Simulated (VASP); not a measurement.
# LaBi2ClO4 in VASP: a series of runs, part 3 of 3

VASP 6.6.1. The steps go on from the part before.

## Step 7: Single point, PBEsol

INCAR

```
ALGO = Normal
EDIFF = 1E-6
ENCUT = 520
GGA = PS
ISIF = 2
ISMEAR = -1
LASPH = True
LCHARG = True
LELF = True
LREAL = False
LVHAR = True
LWAVE = False
NBANDS = 46
NELM = 80
PREC = Accurate
SIGMA = 0.05
```

KPOINTS

```
k-points
0
Gamma
  7 7 3
```

POSCAR

```
LaBi2ClO4
1.0
    3.9888970000      0.0000000000      0.0000000000
    0.0000000000      3.9888970000      0.0000000000
    0.0000000000      0.0000000000      9.3331850000
Bi La Cl O
2 1 1 4
Direct
    0.5000000000      0.5000000000      0.7216230000
    0.5000000000      0.5000000000      0.2783770000
    0.0000000000      0.0000000000      0.0000000000
    0.0000000000      0.0000000000      0.5000000000
    0.5000000000      0.0000000000      0.8383440000
    0.5000000000      0.0000000000      0.1616560000
    0.0000000000      0.5000000000      0.8383440000
    0.0000000000      0.5000000000      0.1616560000
```

Potentials or basis: VASP PAW PBE potentials, release 64 (Bi_d, La, Cl, O).

Launch:

```bash
cat potpaw_PBE.64/Bi_d/POTCAR potpaw_PBE.64/La/POTCAR potpaw_PBE.64/Cl/POTCAR potpaw_PBE.64/O/POTCAR > POTCAR
mpirun -np 1 vasp_std > vasp.out
```

OUTCAR:

```text
EDIFF = 1E-6
   ENCUT = 520
   GGA = PS
   ISIF = 2
   ISMEAR = -1
   LASPH = True
   LREAL = False
   NELM = 80
   PREC = Accurate

 ion  position               nearest neighbor table
   1  0.500  0.500  0.722-   5 2.27   7 2.27   5 2.27   7 2.27
   2  0.500  0.500  0.278-   6 2.27   8 2.27   6 2.27   8 2.27
   3  0.000  0.000  0.000-   5 2.50   6 2.50   7 2.50   8 2.50   7 2.50   8 2.50   5 2.50   6 2.50

   4  0.000  0.000  0.500-
   5  0.500  0.000  0.838-   1 2.27   1 2.27   3 2.50   3 2.50
   6  0.500  0.000  0.162-   2 2.27   2 2.27   3 2.50   3 2.50
   7  0.000  0.500  0.838-   1 2.27   1 2.27   3 2.50   3 2.50
   8  0.000  0.500  0.162-   2 2.27   2 2.27   3 2.50   3 2.50

  LATTYP: Found a simple tetragonal cell.
 ALAT       =     3.9888970000
 C/A-ratio  =     2.3397909247

  Lattice vectors:

 A1 = (   3.9888970000,   0.0000000000,   0.0000000000)
 A2 = (   0.0000000000,   3.9888970000,   0.0000000000)
 A3 = (   0.0000000000,   0.0000000000,   9.3331850000)

Analysis of symmetry for initial positions (statically):
=====================================================================
 Subroutine PRICEL returns:
 Original cell was already a primitive cell.

 Routine SETGRP: Setting up the symmetry group for a
 simple tetragonal supercell.

 Subroutine GETGRP returns: Found 16 space group operations
 (whereof 16 operations were pure point group operations)
 out of a pool of 16 trial point group operations.

The static configuration has the point symmetry D_4h.

Analysis of symmetry for dynamics (positions and initial velocities):
=====================================================================
 Subroutine PRICEL returns:
 Original cell was already a primitive cell.

 Routine SETGRP: Setting up the symmetry group for a
 simple tetragonal supercell.

 Subroutine GETGRP returns: Found 16 space group operations
 (whereof 16 operations were pure point group operations)
 out of a pool of 16 trial point group operations.

The dynamic configuration has the point symmetry D_4h.

 Subroutine INISYM returns: Found 16 space group operations
 (whereof 16 operations are pure point group operations),
 and found     1 'primitive' translations

----------------------------------------------------------------------------------------

                                     Primitive cell

  volume of cell :     148.5031

  direct lattice vectors                    reciprocal lattice vectors
     3.988897000  0.000000000  0.000000000     0.250695869  0.000000000  0.000000000
     0.000000000  3.988897000  0.000000000     0.000000000  0.250695869  0.000000000
     0.000000000  0.000000000  9.333185000     0.000000000  0.000000000  0.107144560

  length of vectors
     3.988897000  3.988897000  9.333185000     0.250695869  0.250695869  0.107144560

  position of ions in fractional coordinates (direct lattice)
     0.500000000  0.500000000  0.721623000
     0.500000000  0.500000000  0.278377000
     0.000000000  0.000000000  0.000000000
     0.000000000  0.000000000  0.500000000
     0.500000000  0.000000000  0.838344000
     0.500000000  0.000000000  0.161656000
     0.000000000  0.500000000  0.838344000
     0.000000000  0.500000000  0.161656000
[... 41 lines left out ...]
  0.142857  0.000000  0.000000      4.000000
  0.285714  0.000000  0.000000      4.000000
  0.428571  0.000000  0.000000      4.000000
  0.142857  0.142857  0.000000      4.000000
  0.285714  0.142857  0.000000      8.000000
[... 12 lines left out ...]
  0.428571  0.285714  0.333333     16.000000
  0.428571  0.428571  0.333333      8.000000
   k-points           NKPTS =     20   k-points in BZ     NKDIM =     20   number of bands    NBANDS=     46
   number of dos      NEDOS =    301   number of ions     NIONS =      8
   total plane-waves  NPLWV =  63000
   dimension x,y,z NGX =    30 NGY =   30 NGZ =   70
   dimension x,y,z NGXF=    60 NGYF=   60 NGZF=  140
   ions per type =               2   1   1   4
   NGX,Y,Z   is equivalent  to a cutoff of  12.50, 12.50, 12.47 a.u.
   NGXF,Y,Z  is equivalent  to a cutoff of  25.01, 25.01, 24.94 a.u.
 SYSTEM =  unknown system
   PREC   = accura    normal or accurate (medium, high low for compatibility)
   ISTART =      0    job   : 0-new  1-cont  2-samecut
   ICHARG =      2    charge: 1-file 2-atom 10-const
   ISPIN  =      1    spin polarized calculation?
   LNONCOLLINEAR =      F non collinear calculations
   LSORBIT =      F    spin-orbit coupling
   LASPH  =      T    aspherical Exc in radial PAW
   ENCUT  =  520.0 eV  38.22 Ry    6.18 a.u.   7.42  7.42 17.35*2*pi/ulx,y,z
   NELM   =     80;   NELMIN=  2; NELMDL= -5     # of ELM steps
   EDIFF  = 0.1E-05   stopping-criterion for ELM
   LREAL  =      F    real-space projection
   EDIFFG = 0.1E-04   stopping-criterion for IOM
   NSW    =      0    number of steps for IOM
   IBRION =     -1    ionic relax: 0-MD 1-quasi-New 2-CG
   NFREE  =      0    steps in history (QN), initial steepest desc. (CG)
   ISIF   =      2    stress and relaxation
   ISYM   =      2    0-nonsym 1-usesym 2-fastsym
   POTIM  = 0.5000    time-step for ionic-motion
   TEBEG  =    0.0;   TEEND  =   0.0 temperature during run
   PSTRESS=    0.0 pullay stress
   NELECT =      72.0000    total number of electrons
   NUPDOWN=      -1.0000    fix difference up-down
   EMIN   =  10.00;   EMAX   =-10.00  energy-range for DOS
   EFERMI =   0.00;   METHOD = LEGACY
   ISMEAR =    -1;   SIGMA  =   0.05  broadening in eV -4-tet -1-fermi 0-gaus
   EFERMI_NEDOS =   21; number of points for ismear=-14 and -15
   IALGO  =     38    algorithm
   IMIX   =      4    mixing-type and parameters
     AMIX     =   0.40;   BMIX     =  1.00
     AMIX_MAG =   1.60;   BMIX_MAG =  1.00
  volume/ion in A,a.u.               =      18.56       125.27
  Fermi-wavevector in a.u.,A,eV,Ry     =   1.286097  2.430371 22.504665  1.654046
  Thomas-Fermi vector in A             =   2.418192
   LORBIT       =      0    0 simple, 1 ext, 2 COOP (PROOUT), +10 PAW based schemes
   GGA     = PS    functional components
   LHFCALC =     F    Hartree Fock is set to
   AEXX    =    0.0000 exact exchange contribution
   IVDW    =     0    specifies the selected vdW correction
   LEPSILON=     F    determine dielectric tensor
   LRPA    =     F    only Hartree local field effects (RPA)
 non-spin polarized calculation
  energy-cutoff  :      520.00
  volume of cell :      148.50
 maximum number of plane-waves:      4039
 NGX is ok and might be reduce to    30
   NGX = 15   NGY = 15   NGZ = 35

 number of electron      72.0000010 magnetization

 Free energy of the ion-electron system (eV)
  ---------------------------------------------------
  ext. energy  EPLUGINS =         0.00000000
  ---------------------------------------------------
  free energy    TOTEN  =       -53.02931283 eV

  energy without entropy =      -53.02931263  energy(sigma->0) =      -53.02931273

 E-fermi :   5.0695     XC(G=0): -10.2022

 val. band max:        4.3693827829   @ k =   0.4286   0.0000   0.3333
 cond. band min:       5.6474258741   @ k =   0.0000   0.0000   0.0000
 fundamental gap:      1.2780430912
 Fermi energy:         5.0695337877

 k-point     1 :       0.0000    0.0000    0.0000
  band No.  band energies     occupation
      1     -25.0103      2.00000
      2     -17.4280      2.00000
      3     -17.4261      2.00000
      4     -17.3521      2.00000
      5     -17.3409      2.00000
      6     -17.3232      2.00000
[... 969 lines left out ...]
     45      10.0274      0.00000
     46      10.1460      0.00000

------------------------ aborting loop because EDIFF is reached ----------------------------------------

  FORCE on cell =-STRESS in cart. coord.  units (eV):
  Direction    XX          YY          ZZ          XY          YZ          ZX
  --------------------------------------------------------------------------------------
  -------------------------------------------------------------------------------------
  Total       -3.9403274     -3.9403274     -3.6275725      0.0000000      0.0000000      0.0000000
  in kB      -42.5115925    -42.5115925    -39.1373271      0.0000000      0.0000000      0.0000000
  external PRESSURE =     -41.3868374 kB  Pullay stress =       0.0000000 kB

 VOLUME and BASIS-vectors are now :
 -----------------------------------------------------------------------------
  energy-cutoff  :      520.00
  volume of cell :      148.50
      direct lattice vectors                 reciprocal lattice vectors
     3.988897000  0.000000000  0.000000000     0.250695869  0.000000000  0.000000000
     0.000000000  3.988897000  0.000000000     0.000000000  0.250695869  0.000000000
     0.000000000  0.000000000  9.333185000     0.000000000  0.000000000  0.107144560

 POSITION                                       TOTAL-FORCE (eV/Angst)
 -----------------------------------------------------------------------------------
      1.99445      1.99445      6.73504        -0.000000      0.000000      0.282723
      1.99445      1.99445      2.59814         0.000000     -0.000000     -0.282723
      0.00000      0.00000      0.00000        -0.000000     -0.000000      0.000000
      0.00000      0.00000      4.66659        -0.000000     -0.000000      0.000000
      1.99445      0.00000      7.82442        -0.000000     -0.000000     -0.092977
      1.99445      0.00000      1.50877        -0.000000     -0.000000      0.092977
      0.00000      1.99445      7.82442        -0.000000     -0.000000     -0.092977
      0.00000      1.99445      1.50877        -0.000000     -0.000000      0.092977
 -----------------------------------------------------------------------------------
    total drift:                                0.000000      0.000000     -0.000000

  FREE ENERGIE OF THE ION-ELECTRON SYSTEM (eV)
  ---------------------------------------------------
  free  energy   TOTEN  =       -53.0293128263 eV

  energy  without entropy=      -53.0293126349  energy(sigma->0) =      -53.02931273
```

Wall time 3.5 min (1 thread of Oxide Virtual Turin-like, shared host); peak memory 0.29 GiB.

Results:

| Quantity | Value |
| --- | --- |
| Free energy | -53.0293 eV |
| Pressure | -4.1 GPa |
| Largest force | 0.283 eV/Å |
| Band gap on the k mesh | 1.28 eV (least direct gap 1.58 eV) |

Forces on the atoms (eV/Å):
```
Bi   0.000  0.000  0.283
Bi   0.000  0.000 -0.283
La   0.000  0.000  0.000
Cl   0.000  0.000  0.000
O    0.000  0.000 -0.093
O    0.000  0.000  0.093
O    0.000  0.000 -0.093
O    0.000  0.000  0.093
```

Stress tensor (GPa, compression positive):
```
-4.25  0.00  0.00
 0.00 -4.25  0.00
 0.00  0.00 -3.91
```

Caveat: the cell stands under tension; the PAW data sets were made with another functional, which shifts forces and pressure a little; spin-orbit coupling is left out, which moves the levels of the heavy elements.

## Step 8: Summary

| task | level | U | cell | cutoff (eV) | gap on the mesh (eV) | pressure (GPa) | largest force (eV/Å) |
| --- | --- | --- | --- | --- | --- | --- | --- |
| single point | PBEsol | - | a = 3.989, b = 3.989, c = 9.333 Å, 8 atoms, atomic positions A | 520 | 1.28 | -4.4 | 0.78 |
| relaxation of cell and atoms | PBEsol+U | La f U = 2.0 eV | relaxed from a = 3.989, b = 3.989, c = 9.333 Å, 8 atoms, atomic positions B | 600 | 1.18 | 0.0 | 0.01 |
| single point | PBEsol+U | La f U = 4.0 eV | a = 3.940, b = 3.940, c = 9.019 Å, 8 atoms, atomic positions C | 520 | 1.18 | 0.4 | 0.06 |
| single point | PBEsol+U | La f U = 5.0 eV | a = 3.941, b = 3.941, c = 9.027 Å, 8 atoms, atomic positions D | 520 | 1.18 | 0.5 | 0.06 |
| single point | PBEsol+U | La f U = 6.0 eV | a = 3.943, b = 3.943, c = 9.027 Å, 8 atoms, atomic positions E | 520 | 1.17 | 0.5 | 0.06 |
| single point | PBEsol | - | a = 3.989, b = 3.989, c = 9.333 Å, 8 atoms, atomic positions B | 520 | 1.28 | -4.1 | 0.28 |

Alike in all rows: potentials or basis VASP PAW PBE potentials, release 64 (Bi_d, La, Cl, O); no spin polarisation; k mesh 7 × 7 × 3; smearing fermi-dirac 0.05 eV.

Caveats: the PAW data sets were made with another functional, which shifts forces and pressure a little; spin-orbit coupling is left out, which moves the levels of the heavy elements; the cell stands under tension (at least some runs).

Total energies depend on the potentials used, so only differences within one code and one set of settings carry meaning.
